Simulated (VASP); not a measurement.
# Co3Sn2S2: magnetic moments, functional by functional

How much do the magnetic moments of Co3Sn2S2 depend on the functional? The starting structure is a measured crystal structure from the Crystallography Open Database. The reference starts from ferromagnetic moments.

Calculated with VASP 6.6.1; Kohn-Sham DFT with plane waves and PAW; PBEsol, LDA, PBE, r2SCAN and PBEsol + spin-orbit coupling.

### Step 1. The starting structure

Symmetry: R-3m, No. 166, trigonal system. Conventional cell: a = 5.357 Å, b = 5.357 Å, c = 13.127 Å, α = 90.00°, β = 90.00°, γ = 120.00°. Nearest to Sn lie 6 Co at 2.68 Å and 6 S at 3.16 Å. Nearest to Sn lie 6 Co at 2.68 Å and 2 S at 2.85 Å. Nearest to Co lie 2 S at 2.17 Å. Nearest to S lie 3 Co at 2.17 Å and 4 Sn at 2.85 to 3.16 Å. Farther neighbours and most contacts between anions are not listed.

As a file:

```cif
data_structure
_symmetry_space_group_name_H-M 'P 1'
_symmetry_Int_Tables_number 1
_cell_length_a 5.3586
_cell_length_b 5.3586
_cell_length_c 5.3586
_cell_angle_alpha 59.985
_cell_angle_beta 59.985
_cell_angle_gamma 59.985
_cell_volume 108.77
loop_
_atom_site_label
_atom_site_type_symbol
_atom_site_fract_x
_atom_site_fract_y
_atom_site_fract_z
_atom_site_occupancy
Sn1 Sn 0.00000 0.00000 0.00000 1
Sn2 Sn 0.50000 0.50000 0.50000 1
Co3 Co 0.00000 0.50000 0.00000 1
Co4 Co 0.50000 0.00000 0.00000 1
Co5 Co 0.00000 0.00000 0.50000 1
S6 S 0.71700 0.71700 0.71700 1
S7 S 0.28300 0.28300 0.28300 1
```

### Step 2. Run with PBEsol

PBEsol restores the gradient expansion of exchange and is tuned for the cells of solids.

Input file INCAR:

```
SYSTEM = Co3Sn2S2
PREC = Accurate
ENCUT = 400
EDIFF = 1E-06
NELM = 150
ISMEAR = 1
SIGMA = 0.15
LREAL = .FALSE.
ALGO = Normal
GGA = PS
NBANDS = 45
ISPIN = 2
MAGMOM = 0 0 2 2 2 0 0
LMAXMIX = 4
LORBIT = 11
LWAVE = .FALSE.
LCHARG = .FALSE.
KPAR = 4
```

Input file POSCAR:

```
Co3Sn2S2
1.0
    2.6786950000      1.5465452793      4.3758000000
   -2.6786950000      1.5465452793      4.3758000000
    0.0000000000     -3.0930905587      4.3758000000
Sn Co S
2 3 2
Direct
    0.0000000000      0.0000000000      0.0000000000
    0.5000000000      0.5000000000      0.5000000000
    0.0000000000      0.5000000000      0.0000000000
    0.5000000000      0.0000000000      0.0000000000
    0.0000000000      0.0000000000      0.5000000000
    0.7170000000      0.7170000000      0.7170000000
    0.2830000000      0.2830000000      0.2830000000
```

Input file KPOINTS:

```
Automatic mesh
0
Gamma
8 8 8
0 0 0
```

PAW data sets: Sn_d, Co and S (PBE family, release 64).

Started as:

```bash
> mpirun -np 4 vasp_std
```

Log:

```text
[banner, memory and clock lines left out]
running    4 mpi-ranks, on    1 nodes
 distrk:  each k-point on    1 cores,    4 groups
 distr:  one band on    1 cores,    1 groups

 POSCAR found type information on POSCAR SnCoS
 POSCAR found :  3 types and       7 ions
|                                                                             |
|               ----> ADVICE to this user running VASP <----                  |
|                                                                             |
|     You enforced a specific xc type in the INCAR file but a different       |
|     [... a line on the potential file left out ...]
|     I HOPE YOU KNOW WHAT YOU ARE DOING!                                     |
|                                                                             |

 LDA part: xc-table for (Slater+PW92), standard interpolation
 POSCAR, INCAR and KPOINTS ok, starting setup
 FFT: planning ... GRIDC
 FFT: planning ... GRID_SOFT
 FFT: planning ... GRID
 WAVECAR not read
 entering main loop
       N       E                     dE             d eps       ncg     rms          rms(c)
DAV:   1     0.613499550858E+03    0.61350E+03   -0.24980E+04 11931   0.179E+03
DAV:   2     0.520020331160E+02   -0.56150E+03   -0.53618E+03 11700   0.482E+02
DAV:   3    -0.402380204035E+02   -0.92240E+02   -0.88019E+02 12566   0.184E+02
DAV:   4    -0.461088870555E+02   -0.58709E+01   -0.57710E+01 13646   0.486E+01
DAV:   5    -0.463019370983E+02   -0.19305E+00   -0.19284E+00 15099   0.852E+00    0.241E+01
DAV:   6    -0.537815723269E+02   -0.74796E+01   -0.53758E+01 13394   0.840E+01    0.300E+01
DAV:   7    -0.434091975922E+02    0.10372E+02   -0.26371E+01 13536   0.717E+01    0.761E+00
DAV:   8    -0.435395206684E+02   -0.13032E+00   -0.35724E+00 14179   0.101E+01    0.384E+00
DAV:   9    -0.435037043519E+02    0.35816E-01   -0.36778E-01 13860   0.587E+00    0.166E+00
DAV:  10    -0.435033683769E+02    0.33598E-03   -0.32840E-02 15458   0.125E+00    0.988E-01
DAV:  11    -0.435053846560E+02   -0.20163E-02   -0.10285E-02 16811   0.801E-01    0.478E-01
DAV:  12    -0.435062598072E+02   -0.87515E-03   -0.32471E-03 15995   0.461E-01    0.183E-01
DAV:  13    -0.435063575956E+02   -0.97788E-04   -0.45522E-04 14753   0.128E-01    0.795E-02
DAV:  14    -0.435063607306E+02   -0.31350E-05   -0.38957E-05 15036   0.409E-02    0.361E-02
DAV:  15    -0.435063614644E+02   -0.73377E-06   -0.13619E-05 14051   0.295E-02    0.103E-02
DAV:  16    -0.435063617724E+02   -0.30805E-06   -0.15111E-06  8039   0.849E-03
   1 F= -.43506362E+02 E0= -.43508665E+02  d E =0.690849E-02  mag=     0.9969
```

Elapsed: 3.1 min, on 4 MPI ranks of Intel Xeon Platinum 8488C (Sapphire Rapids), shared host; peak memory 1.9 GiB; 12 min of CPU time.

Lines that name or quote the potential files are left out of all logs, and their timing lines are given in words.

OUTCAR, selected parts (step 2):

```text
ion  position               nearest neighbor table
   1  0.000  0.000  0.000-   3 2.68   4 2.68   3 2.68   4 2.68   5 2.68   5 2.68   6 3.16   7 3.16
                             6 3.16   7 3.16   6 3.16   7 3.16
   2  0.500  0.500  0.500-   5 2.68   5 2.68   4 2.68   3 2.68   3 2.68   4 2.68   6 2.85   7 2.85

  LATTYP: Found a trigonal (rhomboedric) cell.
 ALAT       =     5.3586224763
 COS(alpha) =     0.5002299723

 Subroutine GETGRP returns: Found 12 space group operations
 (whereof 12 operations were pure point group operations)

The static configuration has the point symmetry D_3d.

 Found     65 irreducible k-points:

   k-points           NKPTS =     65   k-points in BZ     NKDIM =     65   number of bands    NBANDS=     45

   dimension x,y,z NGX =    36 NGY =   36 NGZ =   36
   dimension x,y,z NGXF=    72 NGYF=   72 NGZF=   72

   ENCUT  =  400.0 eV  29.40 Ry    5.42 a.u.   8.74  8.74  8.74*2*pi/ulx,y,z

   NELECT =      67.0000    total number of electrons

 k-points in reciprocal lattice and weights: Automatic mesh
   0.00000000  0.00000000  0.00000000       0.002
   0.12500000  0.00000000  0.00000000       0.012
   0.25000000  0.00000000  0.00000000       0.012
   0.37500000  0.00000000  0.00000000       0.012
   0.50000000  0.00000000  0.00000000       0.006
   0.12500000  0.12500000  0.00000000       0.012
   0.25000000  0.12500000  0.00000000       0.023
   0.37500000  0.12500000  0.00000000       0.023
   0.50000000  0.12500000  0.00000000       0.023
[...]
-0.37500000  0.50000000  0.37500000       0.012
   0.50000000  0.50000000  0.50000000       0.002

 average (electrostatic) potential at core
       1 -97.3326       2 -97.2233       3 -78.5930       4 -78.5930       5 -78.5930
       6 -83.0260       7 -83.0260

 E-fermi :   9.6067

 spin component 1
 k-point     1 :       0.0000    0.0000    0.0000
  band No.  band energies     occupation
    ...
     32       8.6768      1.00000
     33       8.6768      1.00000
     34       9.2896      1.00543
     35       9.5802      0.64696
     36       9.5802      0.64696
     37       9.7110      0.04171
     38      10.2206     -0.00000
     39      12.9740      0.00000
     40      12.9740      0.00000
     41      13.4211      0.00000
    ...

 k-point     2 :       0.1250    0.0000    0.0000
  band No.  band energies     occupation
    ...
     31       8.6127      1.00000
     32       8.7086      1.00000
     33       8.7193      1.00000
     34       9.3410      1.01557
     35       9.5897      0.59513
     36       9.6417      0.30806
     37      10.0593     -0.00008
     38      10.3298     -0.00000
     39      12.6256      0.00000
     40      12.7553      0.00000
    ...

 k-point     3 :       0.2500    0.0000    0.0000
  band No.  band energies     occupation
    ...
     31       8.5846      1.00000
     32       8.7032      1.00000
     33       8.8052      1.00000
     34       9.5256      0.89149
     35       9.5324      0.86735
     36       9.8677     -0.01684
     37      10.4620     -0.00000
     38      11.0807     -0.00000
     39      12.1816     -0.00000
     40      12.4511     -0.00000
    ...

 k-point     4 :       0.3750    0.0000    0.0000
  band No.  band energies     occupation
    ...
     30       8.5356      1.00000
     31       8.6106      1.00000
     32       8.6272      1.00000
     33       8.9945      1.00000
     34       9.4794      1.00150
     35       9.7098      0.04460
     36      10.2774     -0.00000
     37      10.3893     -0.00000
     38      11.9581     -0.00000
     39      11.9719     -0.00000
    ...

 k-point     5 :       0.5000    0.0000    0.0000
  band No.  band energies     occupation
    ...
     30       8.4819      1.00000
     31       8.5856      1.00000
     32       8.6712      1.00000
     33       9.1545      1.00009
     34       9.6004      0.53545
     35       9.7659     -0.03040
     36      10.0132     -0.00043
     37      10.9352     -0.00000
     38      11.4578     -0.00000
     39      11.9253     -0.00000
    ...

 k-point     6 :       0.1250    0.1250    0.0000
  band No.  band energies     occupation
    ...
     30       8.2737      1.00000
     31       8.6124      1.00000
     32       8.6950      1.00000
     33       8.7222      1.00000
     34       9.3134      1.00922
     35       9.6955      0.08354
     36       9.7766     -0.03400
     37      10.0104     -0.00047
     38      10.4493     -0.00000
     39      12.3811     -0.00000
    ...

  Total       -3.6144708     -3.6144708     -4.1671918      0.0000000      0.0000000      0.0000000
  in kB      -53.2427745    -53.2427745    -61.3846024      0.0000000      0.0000000      0.0000000
  external PRESSURE =     -55.9567171 kB  Pullay stress =       0.0000000 kB

  energy-cutoff  :      400.00
  volume of cell :      108.77
      direct lattice vectors                 reciprocal lattice vectors
     2.678695000  1.546545279  4.375800000     0.186658056  0.107767079  0.076176547
    -2.678695000  1.546545279  4.375800000    -0.186658056  0.107767079  0.076176547
     0.000000000 -3.093090559  4.375800000     0.000000000 -0.215534157  0.076176547

 POSITION                                       TOTAL-FORCE (eV/Angst)
 -----------------------------------------------------------------------------------
      0.00000      0.00000      0.00000         0.000000     -0.000000      0.000000
      0.00000     -0.00000      6.56370         0.000000     -0.000000     -0.000000
     -1.33935      0.77327      2.18790         0.000000     -0.000000     -0.000000
      1.33935      0.77327      2.18790        -0.000000     -0.000000      0.000000
      0.00000     -1.54655      2.18790        -0.000000     -0.000000      0.000000
      0.00000     -0.00000      9.41235         0.000000     -0.000000      0.769528
      0.00000     -0.00000      3.71505         0.000000      0.000000     -0.769528
 -----------------------------------------------------------------------------------
    total drift:                               -0.000000      0.000000      0.000000

  FREE ENERGIE OF THE ION-ELECTRON SYSTEM (eV)
  ---------------------------------------------------
  free  energy   TOTEN  =       -43.5063617724 eV

  energy  without entropy=      -43.5132702613  energy(sigma->0) =      -43.50866460

 total charge
# of ion       s       p       d       tot
------------------------------------------
    1        1.166   1.029  10.039  12.233
    2        1.172   1.049  10.046  12.266
    3        0.403   0.530   7.488   8.421
    4        0.403   0.530   7.488   8.421
    5        0.403   0.530   7.488   8.421
    6        1.337   2.318   0.000   3.655
    7        1.337   2.318   0.000   3.655
--------------------------------------------------
tot          6.221   8.304  42.549  57.075

 magnetization (x)
# of ion       s       p       d       tot
------------------------------------------
    1        0.007  -0.020  -0.004  -0.017
    2        0.018  -0.024  -0.003  -0.009
    3       -0.000  -0.005   0.346   0.341
    4       -0.000  -0.005   0.346   0.341
    5       -0.000  -0.005   0.346   0.341
    6       -0.001   0.011   0.000   0.011
    7       -0.001   0.011   0.000   0.011
--------------------------------------------------
tot          0.022  -0.038   1.032   1.017

[... 6 further parts left out ...]
```

The PAW data sets were made with PBE, which is usual practice but a small mismatch for other functionals. At this level the cell is under a tension of 5.6 GPa, so at these settings it is away from equilibrium.

PBEsol: the moments inside the Co spheres have a mean size of 0.34 μB, and the cell carries 1.00 μB, with no gap.

### Step 3. Run with LDA

LDA, the lowest rung, knows the local density alone.

INCAR, as its differences from that of step 2:

```diff
@@ -9,3 +9,3 @@
 ALGO = Normal
-GGA = PS
+GGA = CA
 NBANDS = 45
```

POSCAR is that of step 2.

KPOINTS is that of step 2.

The projector-augmented-wave data sets are Sn_d, Co and S (LDA family, release 64).

Started as:

```bash
> mpirun -np 4 vasp_std
```

Log:

```text
[banner, memory and clock lines left out]
running    4 mpi-ranks, on    1 nodes
[...]
LDA part: xc-table for (Slater(with rela. corr.)+CA(PZ))
 , standard interpolation
 POSCAR, INCAR and KPOINTS ok, starting setup
[...]
entering main loop
       N       E                     dE             d eps       ncg     rms          rms(c)
DAV:   1     0.615147029418E+03    0.61515E+03   -0.24996E+04 11939   0.180E+03
DAV:   2     0.510372246588E+02   -0.56411E+03   -0.53917E+03 11700   0.484E+02
DAV:   3    -0.422753372240E+02   -0.93313E+02   -0.89132E+02 12633   0.186E+02
DAV:   4    -0.482074072225E+02   -0.59321E+01   -0.58270E+01 13685   0.493E+01
[...]
DAV:  15    -0.460111568482E+02   -0.18236E-04   -0.87555E-05 15595   0.784E-02    0.139E-02
DAV:  16    -0.460111579270E+02   -0.10788E-05   -0.10272E-05 11778   0.193E-02    0.756E-03
DAV:  17    -0.460111579307E+02   -0.37589E-08   -0.36269E-07  7320   0.485E-03
   1 F= -.46011158E+02 E0= -.46011750E+02  d E =0.177704E-02  mag=     0.8417
```

Run time: 3.4 min. Hardware: 4 MPI ranks; peak memory 1.7 GiB.

From OUTCAR (step 3):

```text
  Total       -6.0520650     -6.0520650     -6.9179607      0.0000000      0.0000000      0.0000000
  in kB      -89.1496305    -89.1496305   -101.9046614      0.0000000      0.0000000      0.0000000
  external PRESSURE =     -93.4013075 kB  Pullay stress =       0.0000000 kB

 POSITION                                       TOTAL-FORCE (eV/Angst)
 -----------------------------------------------------------------------------------
      0.00000      0.00000      0.00000         0.000000     -0.000000     -0.000000
      0.00000     -0.00000      6.56370         0.000000     -0.000000      0.000000
     -1.33935      0.77327      2.18790        -0.000000     -0.000000     -0.000000
      1.33935      0.77327      2.18790         0.000000     -0.000000      0.000000
      0.00000     -1.54655      2.18790        -0.000000     -0.000000      0.000000
      0.00000     -0.00000      9.41235         0.000000     -0.000000      1.043023
      0.00000     -0.00000      3.71505         0.000000      0.000000     -1.043023
 -----------------------------------------------------------------------------------
    total drift:                               -0.000000      0.000000     -0.000000

  FREE ENERGIE OF THE ION-ELECTRON SYSTEM (eV)
  ---------------------------------------------------
  free  energy   TOTEN  =       -46.0111579307 eV

  energy  without entropy=      -46.0129349728  energy(sigma->0) =      -46.01175028

 magnetization (x)
# of ion       s       p       d       tot
------------------------------------------
    1        0.006  -0.013  -0.003  -0.010
    2        0.014  -0.016  -0.002  -0.004
    3        0.000  -0.003   0.282   0.279
    4        0.000  -0.003   0.282   0.279
    5        0.000  -0.003   0.282   0.279
    6       -0.000   0.010   0.000   0.010
    7       -0.000   0.010   0.000   0.010
--------------------------------------------------
tot          0.019  -0.018   0.842   0.843

[... 2 parts as in an earlier step ...]

[... 1 further part left out ...]
[key lines of the parts left out:]
E-fermi :   9.5036
```

LDA: the moments inside the Co spheres have a mean size of 0.28 μB, and the cell carries 0.84 μB, with no gap.

### Step 4. Run with PBE

PBE, the usual starting point, adds the gradient of the density.

INCAR, as its differences from that of step 3:

```diff
@@ -9,3 +9,3 @@
 ALGO = Normal
-GGA = CA
+GGA = PE
 NBANDS = 45
```

POSCAR is that of step 3.

KPOINTS is that of step 3.

Potentials, in the order of the species: Sn_d, Co and S (PBE family, release 64).

Started as:

```bash
> mpirun -np 4 vasp_std
```

Log:

```text
[banner, memory and clock lines left out]
running    4 mpi-ranks, on    1 nodes
[...]
LDA part: xc-table for (Slater+PW92), standard interpolation
 POSCAR, INCAR and KPOINTS ok, starting setup
[...]
entering main loop
       N       E                     dE             d eps       ncg     rms          rms(c)
DAV:   1     0.617411184440E+03    0.61741E+03   -0.25050E+04 11952   0.179E+03
DAV:   2     0.565299068173E+02   -0.56088E+03   -0.53562E+03 11700   0.484E+02
DAV:   3    -0.356699177314E+02   -0.92200E+02   -0.88003E+02 12619   0.183E+02
DAV:   4    -0.414984155998E+02   -0.58285E+01   -0.57347E+01 13607   0.484E+01
[...]
DAV:  15    -0.394230553658E+02   -0.57944E-05   -0.17288E-05 13968   0.343E-02    0.135E-02
DAV:  16    -0.394230566104E+02   -0.12447E-05   -0.28476E-06 10436   0.142E-02    0.404E-03
DAV:  17    -0.394230566467E+02   -0.36234E-07   -0.32346E-07  7275   0.507E-03
   1 F= -.39423057E+02 E0= -.39425569E+02  d E =0.753567E-02  mag=     1.0180
```

Wall time 3.4 min (4 MPI ranks); peak memory 1.9 GiB; 14 min of CPU time.

Parts of OUTCAR (step 4):

```text
  Total        0.4019529      0.4019529     -0.0544888      0.0000000      0.0000000     -0.0000000
  in kB        5.9209466      5.9209466     -0.8026449      0.0000000      0.0000000     -0.0000000
  external PRESSURE =       3.6797494 kB  Pullay stress =       0.0000000 kB

 POSITION                                       TOTAL-FORCE (eV/Angst)
 -----------------------------------------------------------------------------------
      0.00000      0.00000      0.00000         0.000000      0.000000     -0.000000
      0.00000     -0.00000      6.56370         0.000000      0.000000     -0.000000
     -1.33935      0.77327      2.18790         0.000000      0.000000     -0.000000
      1.33935      0.77327      2.18790         0.000000      0.000000     -0.000000
      0.00000     -1.54655      2.18790        -0.000000      0.000000     -0.000000
      0.00000     -0.00000      9.41235         0.000000     -0.000000      0.492744
      0.00000     -0.00000      3.71505         0.000000      0.000000     -0.492744
 -----------------------------------------------------------------------------------
    total drift:                               -0.000000      0.000000      0.000000

  FREE ENERGIE OF THE ION-ELECTRON SYSTEM (eV)
  ---------------------------------------------------
  free  energy   TOTEN  =       -39.4230566467 eV

  energy  without entropy=      -39.4305923209  energy(sigma->0) =      -39.42556854

 magnetization (x)
# of ion       s       p       d       tot
------------------------------------------
    1        0.007  -0.022  -0.004  -0.019
    2        0.018  -0.026  -0.004  -0.011
    3       -0.000  -0.006   0.358   0.352
    4       -0.000  -0.006   0.358   0.352
    5       -0.000  -0.006   0.358   0.352
    6       -0.000   0.011   0.000   0.011
    7       -0.000   0.011   0.000   0.011
--------------------------------------------------
tot          0.023  -0.044   1.067   1.046

[... 2 parts as in an earlier step ...]

[... 1 further part left out ...]
[key lines of the parts left out:]
E-fermi :   9.7548
```

PBE: the moments inside the Co spheres have a mean size of 0.35 μB, and the cell carries 1.02 μB, with no gap.

(Continued in part 2 of 2.)

[Lines on the potential files, build, host, timing and source positions are cut from VASP's logs without a mark.]

[Logs are printed without paths, hosts, clocks, repeated set-up lines and the standing remarks that a program may print on its own settings, such as how far it seeks lower states.]

[Hosts, paths, dates, database ids (printed as entryN), source tags and the programs' standing remarks are cut or masked in the printed files.]
